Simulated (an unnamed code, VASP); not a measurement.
# CrSBr: VASP beside the unnamed code, part 2 of 2

Wanted: the spread between two codes on one cell, functional and k mesh. The cell is taken from a series of VASP runs on this material, whose earlier steps may have relaxed, scaled or displaced it; both programs get it as it stands. Other levels of theory on this material are compared in a session of their own.

VASP 6.6.1 and the unnamed code.

So far. Step 2 (VASP: band structure, r2SCAN, DFT+U): The run ends at a pressure of 1.55 GPa, with forces up to 0.23 eV/Å.

In doubt: warnings of the run leave room for a lower electronic state, so energies may not be the lowest and differences between runs may mislead.

## Step 3: unnamed code: band structure, r2SCAN, DFT+U

Level of this step: the unnamed code beside VASP: Kohn-Sham DFT, plane waves, r2SCAN, DFT+U (unnamed code).

The unnamed code runs on its default PAW (the set named soft_2) files.

The same cell, functional, mesh and smearing now go to the unnamed code, which takes its cutoff from its data sets.

File input.yaml:

```yaml
crystal:
  lattice:
    - [3.54045614, 0.0, 0.0]
    - [0.0, 4.75547185, 0.0]
    - [0.0, 0.0, 8.39404235]
  atoms:
    - { symbol: Br, position: [0.5, 0.5, 0.33404214] }
    - { symbol: Br, position: [0.0, 0.0, 0.66595786] }
    - { symbol: Cr, position: [0.0, 0.5, 0.1212566], spin: 3.0 }
    - { symbol: Cr, position: [0.5, 0.0, 0.8787434], spin: -3.0 }
    - { symbol: S, position: [0.0, 0.0, 0.07049857] }
    - { symbol: S, position: [0.5, 0.5, 0.92950143] }
hamiltonian:
  xc: r2scan
  pseudopotentials: { kind: paw }
  hubbard: { sites: [{ species: Cr, l: d, u_eff: 1.9 }] }
magnetization:
  spin_polarized: true
kpoints:
  mp_grid: { grid: [6, 6, 4] }
  band_path:
    path:
      - [0.0, 0.0, 0.0]
      - [0.21429, 0.0, 0.0]
      - [0.42857, 0.0, 0.0]
      - [0.5, 0.07143, 0.0]
      - [0.5, 0.35714, 0.0]
      - [0.5, 0.5, 0.0]
      - [0.28571, 0.5, 0.0]
      - [0.07143, 0.5, 0.0]
      - [0.0, 0.35714, 0.0]
      - [0.0, 0.14286, 0.0]
      - [0.0, 0.0, 0.0]
      - [0.0, 0.0, 0.28571]
      - [0.0, 0.0, 0.5]
      - [0.14286, 0.0, 0.5]
      - [0.35714, 0.0, 0.5]
      - [0.5, 0.07143, 0.5]
      - [0.5, 0.28571, 0.5]
      - [0.5, 0.5, 0.5]
      - [0.35714, 0.5, 0.5]
      - [0.07143, 0.5, 0.5]
      - [0.0, 0.42857, 0.5]
      - [0.0, 0.21429, 0.5]
      - [0.0, 0.5, 0.0]
      - [0.0, 0.5, 0.21429]
      - [0.0, 0.5, 0.42857]
      - [0.5, 0.0, 0.42857]
      - [0.5, 0.0, 0.14286]
      - [0.5, 0.5, 0.0]
      - [0.5, 0.5, 0.21429]
      - [0.5, 0.5, 0.5]
    npoints: 1
scf:
  occupations: { method: gaussian, width: 0.03 }
  n_extra_bands: 14
output:
  forces: true
  stress: true
  eigenvalues: true
```

Command:

```console
$ dft run input.yaml --threads 4 --pin off --max-ram 9216MiB --backend cpu --events-out ev --progress --plain --runs-dir out
```

Numbers of over 12 decimals in the logs are rounded to 6 here.

Output:

```text
Br: projections on atomic orbitals take those of the free atom [Ar 3d10] 4s2 4p5, of charge +0.00 (hamiltonian.pseudopotentials.projection_atoms); the dataset's partial waves leave at most 2.8e-6 of an orbital's norm unspanned inside its sphere
Cr: projections on atomic orbitals take those of the free atom [Ne] 3s2 3p6 3d5 4s1, of charge +0.00 (hamiltonian.pseudopotentials.projection_atoms); the dataset's partial waves leave at most 7.0e-7 of an orbital's norm unspanned inside its sphere
S: projections on atomic orbitals take those of the free atom [Ne] 3s2 3p4, of charge +0.00 (hamiltonian.pseudopotentials.projection_atoms); the dataset's partial waves leave at most 1.6e-7 of an orbital's norm unspanned inside its sphere
scf.n_extra_bands = 14 over 27 filled bands (N_el = 54.0): the run solves 41 bands
Engine: dft, aarch64-unknown-linux-gnu
Pseudopotentials: kind: paw
Pseudopotential: Br, paw, valence charge 7, recommended cutoff 500 eV (meta_gga), Br.paw
Pseudopotential: Cr, paw, valence charge 14, recommended cutoff 500 eV (meta_gga), Cr.paw
Pseudopotential: S, paw, valence charge 6, recommended cutoff 500 eV (meta_gga), S.paw
Functional definition: r2SCAN
  parameter k0 = 0.174
  parameter k1 = 0.065
  parameter a1 = 4.9479
  exchange = r2scan_x(k0 = k0, k1 = k1, a1 = a1)
  correlation = r2scan_c
Crystal: 6 atoms, lattice volume = 141.327 Å³
Basis set: ecut = 500 eV, 3611 PW (Γ), exchange–correlation on 108×144×256 points (64 copies of the dense FFT grid, shifted against one another)
Bands: 41, of which v1, the nominal top of the filled ones, is band 27 counted from 1 (26 counted from 0)
Symmetry: 4 space group operations
Space group: Pmm2 (ITA 25), of the structure as read, at distance tolerance 5.2e-5 Å
Magnetic group: BNS 59.408 (UNI 506), of the structure as read, at distance tolerance 5.2e-5 Å
k-points: 48 of 144 (time reversal used)
Non-local potential: Br, projectors of the file, l = 0: 2, l = 1: 2, l = 2: 2
Non-local potential: Cr, projectors of the file, l = 0: 3, l = 1: 2, l = 2: 3, l = 3: 1
Non-local potential: S, projectors of the file, l = 0: 2, l = 1: 2, l = 2: 2
PAW form: soft (Blöchl's): semilocal exchange-correlation on the pseudo side does not see the compensation charge
PAW frozen core: Br, regenerated for the run's functional (the file was generated under x = pbe(κ = 0.804, μ = 0.219515), c = pbe(β = 0.066725))
PAW frozen core: Cr, regenerated for the run's functional (the file was generated under x = pbe(κ = 0.804, μ = 0.219515), c = pbe(β = 0.066725))
PAW frozen core: S, regenerated for the run's functional (the file was generated under x = pbe(κ = 0.804, μ = 0.219515), c = pbe(β = 0.066725))
PAW one-centre angular grid: Br, 302 points (default); XC on 160 Gauss nodes
PAW one-centre angular grid: Cr, 590 points (default); XC on 160 Gauss nodes
PAW one-centre angular grid: S, 302 points (default); XC on 160 Gauss nodes
Initial density: superposition of atomic densities (chi_scale 0.1, normalization cell, long waves kept (reshape's long-wave potential 0.92 eV rms))
Starting moments: Σ|m| = 6 μB on 2 of 6 sites
Starting magnetic order: antiferromagnet; an inversion exchanges its spin sublattices: spin-degenerate at every k-point
Initial wavefunctions: pseudopotential atomic-orbital guess
Functional: x = r2scan, c = r2scan; τ floored in thin density (d = 2e-4 eV/Å³)
SCF iter   1: F=—  HF=-14170.189846 eV  |F-HF|=—  |Δ(HF+E_count)|=         —  Δρ=4.67e-2 (↑4.67e-2 ↓4.67e-2)  dr2=5.39e1  dr2_τ=1.60e-1  dr2_m=6.54e-1  M=0.000 μB ∫|m|=8.246 μB  β_m=1.00  ethr=3.10e-3  ⟨swp⟩=7.9  Hψ=19417  notcnv=0  defer=116
preconditioner: auto → Resta (q_TF=auto, 2.324 Å⁻¹)  ε∞=4.4  [insulator: Δε(μ)=0.081 eV  Ē_g=10.429 eV  σ=0.030 eV  W_gap=0.94  n_scr=30 (ndim 8)  ℏωp=19.3 eV  f_vac=0.091  D(μ)=0.36/eV (n_scr^D=0)  ε∞_Penn≈4.4]
spin=Collinear: Resta preconditioning applied to the charge; magnetization (m = ρ↑ − ρ↓) channel mixes plain (no charge-response kernel on spin).
SCF iter   2: F=—  HF=-14166.252330 eV  |F-HF|=—  |Δ(HF+E_count)|=    3.94e0  Δρ=3.42e-2 (↑3.42e-2 ↓3.41e-2)  dr2=6.08e0  dr2_τ=9.86e-2  dr2_m=4.58e-1  M=-0.000 μB ∫|m|=7.175 μB  β_m=0.30  ethr=3.10e-3  ⟨swp⟩=3.1  Hψ=8433  notcnv=0  defer=658  κ⁻¹=1.0e0(r=1)
SCF iter   3: F=—  HF=-14166.224638 eV  |F-HF|=—  |Δ(HF+E_count)|=   2.77e-2  Δρ=1.42e-2 (↑1.42e-2 ↓1.42e-2)  dr2=1.46e0  dr2_τ=1.09e-2  dr2_m=1.01e-1  M=0.000 μB ∫|m|=7.396 μB  β_m=0.30  ethr=3.10e-3  ⟨swp⟩=3.2  Hψ=7820  notcnv=0  defer=656  κ⁻¹=4.8e-2(r=2)
SCF iter   4: F=—  HF=-14166.448301 eV  |F-HF|=—  |Δ(HF+E_count)|=   2.24e-1  Δρ=8.99e-3 (↑8.99e-3 ↓8.99e-3)  dr2=3.13e-1  dr2_τ=5.84e-3  dr2_m=5.17e-2  M=0.000 μB ∫|m|=7.409 μB  β_m=1.00  ethr=2.70e-3  ⟨swp⟩=2.2  Hψ=5254  notcnv=0  defer=656  κ⁻¹=7.4e-4(r=3)
SCF iter   5: F=—  HF=-14166.699061 eV  |F-HF|=—  |Δ(HF+E_count)|=   2.51e-1  Δρ=5.67e-3 (↑5.67e-3 ↓5.67e-3)  dr2=1.40e-1  dr2_τ=1.60e-3  dr2_m=1.73e-2  M=0.000 μB ∫|m|=7.248 μB  β_m=0.30  ethr=5.81e-4  ⟨swp⟩=2.2  Hψ=7333  notcnv=0  defer=652  κ⁻¹=3.9e-5(r=4)
SCF iter   6: F=—  HF=-14166.805094 eV  |F-HF|=—  |Δ(HF+E_count)|=   1.06e-1  Δρ=2.71e-3 (↑2.71e-3 ↓2.70e-3)  dr2=2.84e-2  dr2_τ=6.79e-4  dr2_m=2.69e-3  M=0.000 μB ∫|m|=7.273 μB  β_m=1.00  ethr=2.60e-4  ⟨swp⟩=2.8  Hψ=6423  notcnv=0  defer=652  κ⁻¹=1.5e-5(r=5)
SCF iter   7: F=—  HF=-14166.866352 eV  |F-HF|=—  |Δ(HF+E_count)|=   6.13e-2  Δρ=1.76e-3 (↑1.76e-3 ↓1.76e-3)  dr2=5.75e-3  dr2_τ=2.56e-4  dr2_m=2.93e-3  M=0.000 μB ∫|m|=7.175 μB  β_m=0.30  ethr=5.25e-5  ⟨swp⟩=2.0  Hψ=6369  notcnv=0  defer=652  κ⁻¹=3.1e-6(r=6)
SCF iter   8: F=—  HF=-14166.901305 eV  |F-HF|=—  |Δ(HF+E_count)|=   3.50e-2  Δρ=1.26e-3 (↑1.26e-3 ↓1.26e-3)  dr2=2.90e-4  dr2_τ=6.07e-5  dr2_m=1.99e-3  M=0.000 μB ∫|m|=7.148 μB  β_m=0.30  ethr=1.06e-5  ⟨swp⟩=2.8  Hψ=6522  notcnv=0  defer=654
Mixer restart at iter 8: flushing history
spin-set hold released at iteration 8 (site moments contracting): the magnetisation degrees of freedom join the quasi-Newton model from the next iteration; the mixer history was flushed
SCF iter   9: F=—  HF=-14166.921274 eV  |F-HF|=—  |Δ(HF+E_count)|=   2.00e-2  Δρ=1.52e-3 (↑1.52e-3 ↓1.52e-3)  dr2=9.53e-4  dr2_τ=6.57e-5  dr2_m=2.81e-3  M=0.000 μB ∫|m|=7.107 μB  β_m=0.30  ethr=5.36e-7  ⟨swp⟩=2.0  Hψ=6639  notcnv=0  defer=654  κ⁻¹=1.0e0(r=1)
SCF iter  10: F=—  HF=-14166.935107 eV  |F-HF|=—  |Δ(HF+E_count)|=   1.38e-2  Δρ=1.43e-3 (↑1.43e-3 ↓1.43e-3)  dr2=7.72e-4  dr2_τ=4.98e-5  dr2_m=2.53e-3  M=0.000 μB ∫|m|=7.072 μB  β_m=0.30  ethr=5.36e-7  ⟨swp⟩=2.0  Hψ=6512  notcnv=0  defer=654  κ⁻¹=2.1e-1(r=2)
SCF iter  11: F=—  HF=-14166.953607 eV  |F-HF|=—  |Δ(HF+E_count)|=   1.85e-2  Δρ=9.84e-4 (↑9.84e-4 ↓9.84e-4)  dr2=1.42e-4  dr2_τ=2.39e-5  dr2_m=1.21e-3  M=0.000 μB ∫|m|=6.960 μB  β_m=0.30  ethr=5.36e-7  ⟨swp⟩=3.0  Hψ=7781  notcnv=0  defer=654  κ⁻¹=2.4e-3(r=3)
SCF iter  12: F=—  HF=-14166.955590 eV  |F-HF|=—  |Δ(HF+E_count)|=   1.98e-3  Δρ=3.62e-4 (↑3.62e-4 ↓3.62e-4)  dr2=1.67e-5  dr2_τ=2.68e-6  dr2_m=1.66e-4  M=0.000 μB ∫|m|=6.906 μB  β_m=0.30  ethr=2.62e-7  ⟨swp⟩=2.8  Hψ=7673  notcnv=0  defer=654  κ⁻¹=9.5e-4(r=4)
SCF iter  13: F=—  HF=-14166.955875 eV  |F-HF|=—  |Δ(HF+E_count)|=   2.85e-4  Δρ=1.04e-4 (↑1.04e-4 ↓1.04e-4)  dr2=3.89e-5  dr2_τ=6.48e-7  dr2_m=7.89e-6  M=0.000 μB ∫|m|=6.882 μB  β_m=0.30  ethr=3.10e-8  ⟨swp⟩=3.0  Hψ=7330  notcnv=0  defer=654  κ⁻¹=8.1e-4(r=5)
SCF iter  14: F=—  HF=-14166.955884 eV  |F-HF|=—  |Δ(HF+E_count)|=   8.57e-6  Δρ=2.89e-5 (↑2.89e-5 ↓2.89e-5)  dr2=8.11e-7  dr2_τ=4.06e-8  dr2_m=7.87e-7  M=0.000 μB ∫|m|=6.878 μB  β_m=0.30  ethr=3.10e-8  ⟨swp⟩=2.0  Hψ=5914  notcnv=0  defer=656  κ⁻¹=2.4e-5(r=6)
SCF iter  15: F=—  HF=-14166.955886 eV  |F-HF|=—  |Δ(HF+E_count)|=   2.09e-6  Δρ=1.72e-5 (↑1.72e-5 ↓1.72e-5)  dr2=2.15e-7  dr2_τ=1.06e-8  dr2_m=3.16e-7  M=0.000 μB ∫|m|=6.877 μB  β_m=0.30  ethr=1.50e-9  ⟨swp⟩=2.0  Hψ=5403  notcnv=0  defer=656  κ⁻¹=1.4e-5(r=7)
SCF iter  16: F=-14166.955887 eV  HF=-14166.955887 eV  |F-HF|=4.42e-8  |Δ(HF+E_count)|=   1.26e-6  Δρ=5.42e-6 (↑5.42e-6 ↓5.42e-6)  dr2=3.20e-8  dr2_τ=1.22e-9  dr2_m=2.82e-8  M=0.000 μB ∫|m|=6.876 μB  ethr=1.85e-10  ⟨swp⟩=14.5  Hψ=24352  notcnv=0
SCF 1 converged in 16 iterations: F = -14166.955887 eV  dr2 = 3.20e-8
  greatest PAW one-centre occupation: 1.000 electrons in one spin orbital (limit 2), on the Cr atom at site 2 (counted from 0), in its partial waves of l = 0
WARN: an SCF from ferromagnetic starting moments (0.00, 0.00, -3.03, -3.03, 0.00, 0.00 Bohr magnetons, atom by atom) was not made, by what the run has read of turns of its moments that order reads lower: the deck asks for what bars it, or types moments that do (magnetization.spin_polarized, in the input reference, names some of the keys), or the run goes by scf.lower_state_search: light, the default, which as a rule tries one only behind a close that has lost an order of both signs, or on which an open d or half-filled 4f shell of a PAW file has lost a moment that was set nearer to Hund's than to what is left; [rest of the remark cut]
this state was not tested for a lower state beside it, because the mixer in use, unlike msr1, does not test its closes by its own steps (another_mixer; see scf.mixing.algorithm and scf.lower_state_search)
NSCF: frozen V_eff on 30 k-points
SCF converged after 16 iterations
Magnetization: 0.0000 μB (27.0000 up, 27.0000 down)
Absolute magnetization: 6.8713 μB (∫|ρ↑−ρ↓|, with the PAW one-centre terms)
Spin contamination: 3.1600 ħ² per cell (⟨S²⟩ above its minimum at these occupations)
Per-site moments (μB) at R_I (Å): [(-0.031861, 1.037335), (0.031861, 1.037335), (2.834182, 0.986946), (-2.834183, 0.986946), (0.029368, 0.986946), (-0.029368, 0.986946)]
Free energy (F): -14166.955887 eV
Harris-Foulkes:  -14166.955887 eV  (|F-HF|=4.42e-8)
Internal energy: -14166.955887 eV  (E = F + TS)
E sigma→0 (E₀):  -14166.955887 eV
Fermi energy:    5.331140 eV
--- Per-component energies (eV) ---
  E_band       = -747.935988
  E_kinetic    = 1163.799625
  E_local      = -6818.985499  (includes V_loc(G=0)·N_el)
  E_nonlocal   = 361.071424
  E_hartree    = 2925.121563
  E_xc         = -958.257039
  E_vxc        = -814.256448  (∫ρ·V_xc dr)
  E_hubbard    = 2.110681  (on-site DFT+U / exact-exchange correction)
  E_vhub       = -4.510971  (the Hubbard potential's part of the band-sum identity)
  E_paw        = -8169.485960  (= ΣΔE_a)
  E_vpaw       = -530.307493  (= ΣTr[D̂ρ^β])
  E_aug_tail   = 0.000444  (compensation charges beyond the density's cutoff)
  E_vtau       = 45.001860  (kinetic-family band-sum trace: ∫τ·v_τ [+ j·A + Jᵃ·Aᵃ] dr)
  E_ewald      = -2671.250551
  E_core_change = -1.080576  (= ΣΔE_core)
  E_smearing   = -0.000000  (= −TS)
  E_closure    = -0.000000  (closes the sum)
  Σ components = -14166.955887   (vs F -14166.955887, Δ=0.00e0)
--- Forces (eV/Å), atoms counted from 1 ---
  atom   1  Br     0.00000000     0.00000000     0.06872525
  atom   2  Br     0.00000000     0.00000000    -0.06872499
  atom   3  Cr     0.00000000     0.00000000     0.17140537
  atom   4  Cr     0.00000000     0.00000000    -0.17140596
  atom   5  S      0.00000000     0.00000000     0.13491248
  atom   6  S      0.00000000     0.00000000    -0.13491241
  max |Σ_I F_I| component: 2.61e-7 eV/Å
--- Stress (GPa, compression-positive) ---
        1.256585       0.000000       0.000000
        0.000000       1.865529       0.000000
        0.000000       0.000000       1.004034
  P = ⅓ Tr σ = 1.3754 GPa (13.754 kbar)
--- Band table (eV; the first three rows and the last of 96) ---
  k-point 0 ↑: bands = [... 23 lower, 3.8722, 4.1624, 4.6490, 4.7566, 5.9137, 7.4480, 7.9138, 8.1099, ... 10 higher]
  k-point 1 ↑: bands = [... 23 lower, 3.9413, 3.9703, 4.6134, 4.7005, 5.9090, 7.4575, 7.9054, 8.1646, ... 10 higher]
  k-point 2 ↑: bands = [... 23 lower, 3.6695, 4.0787, 4.5763, 4.6293, 5.9057, 7.4668, 7.9001, 8.2103, ... 10 higher]
  k-point 47 ↓: bands = [... 23 lower, 3.1631, 3.4414, 3.4571, 3.7790, 6.9751, 7.8534, 8.7987, 8.9193, ... 10 higher]
Occupation matrices written to <dir>
```

Wall time 55 s (4 threads of Arm Neoverse V2, shared host); peak memory 1.1 GiB.

## Step 4: Side by side

Known differences besides the potentials themselves: U acts on the PAW sphere in VASP and on atomic orbitals in the unnamed code, so only states and trends compare; VASP keeps PBE cores, the unnamed code makes them for the functional; the data sets hold 54 valence electrons in the unnamed code (default PAW (the set named soft_2) files) and 50 in VASP; the cutoff is 500 eV in the unnamed code and 350 eV in VASP; site moments are counted in spheres of each program's own size. Total energies have different zeros and are not compared.

Compared:

| quantity | unnamed code | VASP | difference |
| --- | --- | --- | --- |
| pressure (GPa) | 1.38 | 1.55 | -0.17 |
| moment on Cr3 (μB) | 2.83 | 3.02 | -0.19 |
| moment on Cr4 (μB) | -2.83 | -3.02 | +0.19 |

Forces (eV/Å; atoms numbered as in POSCAR):

| atom | unnamed code x, y, z | VASP x, y, z |
| --- | --- | --- |
| Br1 | 0.000, 0.000, 0.069 | 0.000, 0.000, 0.109 |
| Br2 | 0.000, 0.000, -0.069 | 0.000, 0.000, -0.109 |
| Cr3 | 0.000, 0.000, 0.171 | 0.000, 0.000, 0.206 |
| Cr4 | 0.000, 0.000, -0.171 | 0.000, 0.000, -0.206 |
| S5 | 0.000, 0.000, 0.135 | 0.000, 0.000, 0.228 |
| S6 | 0.000, 0.000, -0.135 | 0.000, 0.000, -0.228 |

The forces differ by 36 meV/Å r.m.s., which is 33.0 % of the r.m.s. force of 0.11 eV/Å (both taken over all components). The unnamed code's pressure holds a Pulay correction of 0.04 GPa; VASP's holds none.

## Step 5: Results

```yaml
difference_in_moment_on_cr3_band_structure_r2scan_dft_u: -0.19 μB
r_m_s_force_difference_band_structure_r2scan_dft_u: 36 meV/Å
```

**Reading.** The r.m.s. force difference is 36 meV/Å (band structure, r2SCAN, DFT+U). 4 further runs of this series are not shown here. How closely two codes agree says nothing of how well the functional describes the real material.

[Lines on the potential files, build, host, timing and source positions are cut from VASP's logs without a mark.]

[Logs are printed without paths, hosts, clocks, repeated set-up lines and the standing remarks that a program may print on its own settings, such as how far it seeks lower states.]

[Hosts, paths, dates, database ids (printed as entryN), source tags and the programs' standing remarks are cut or masked in the printed files.]
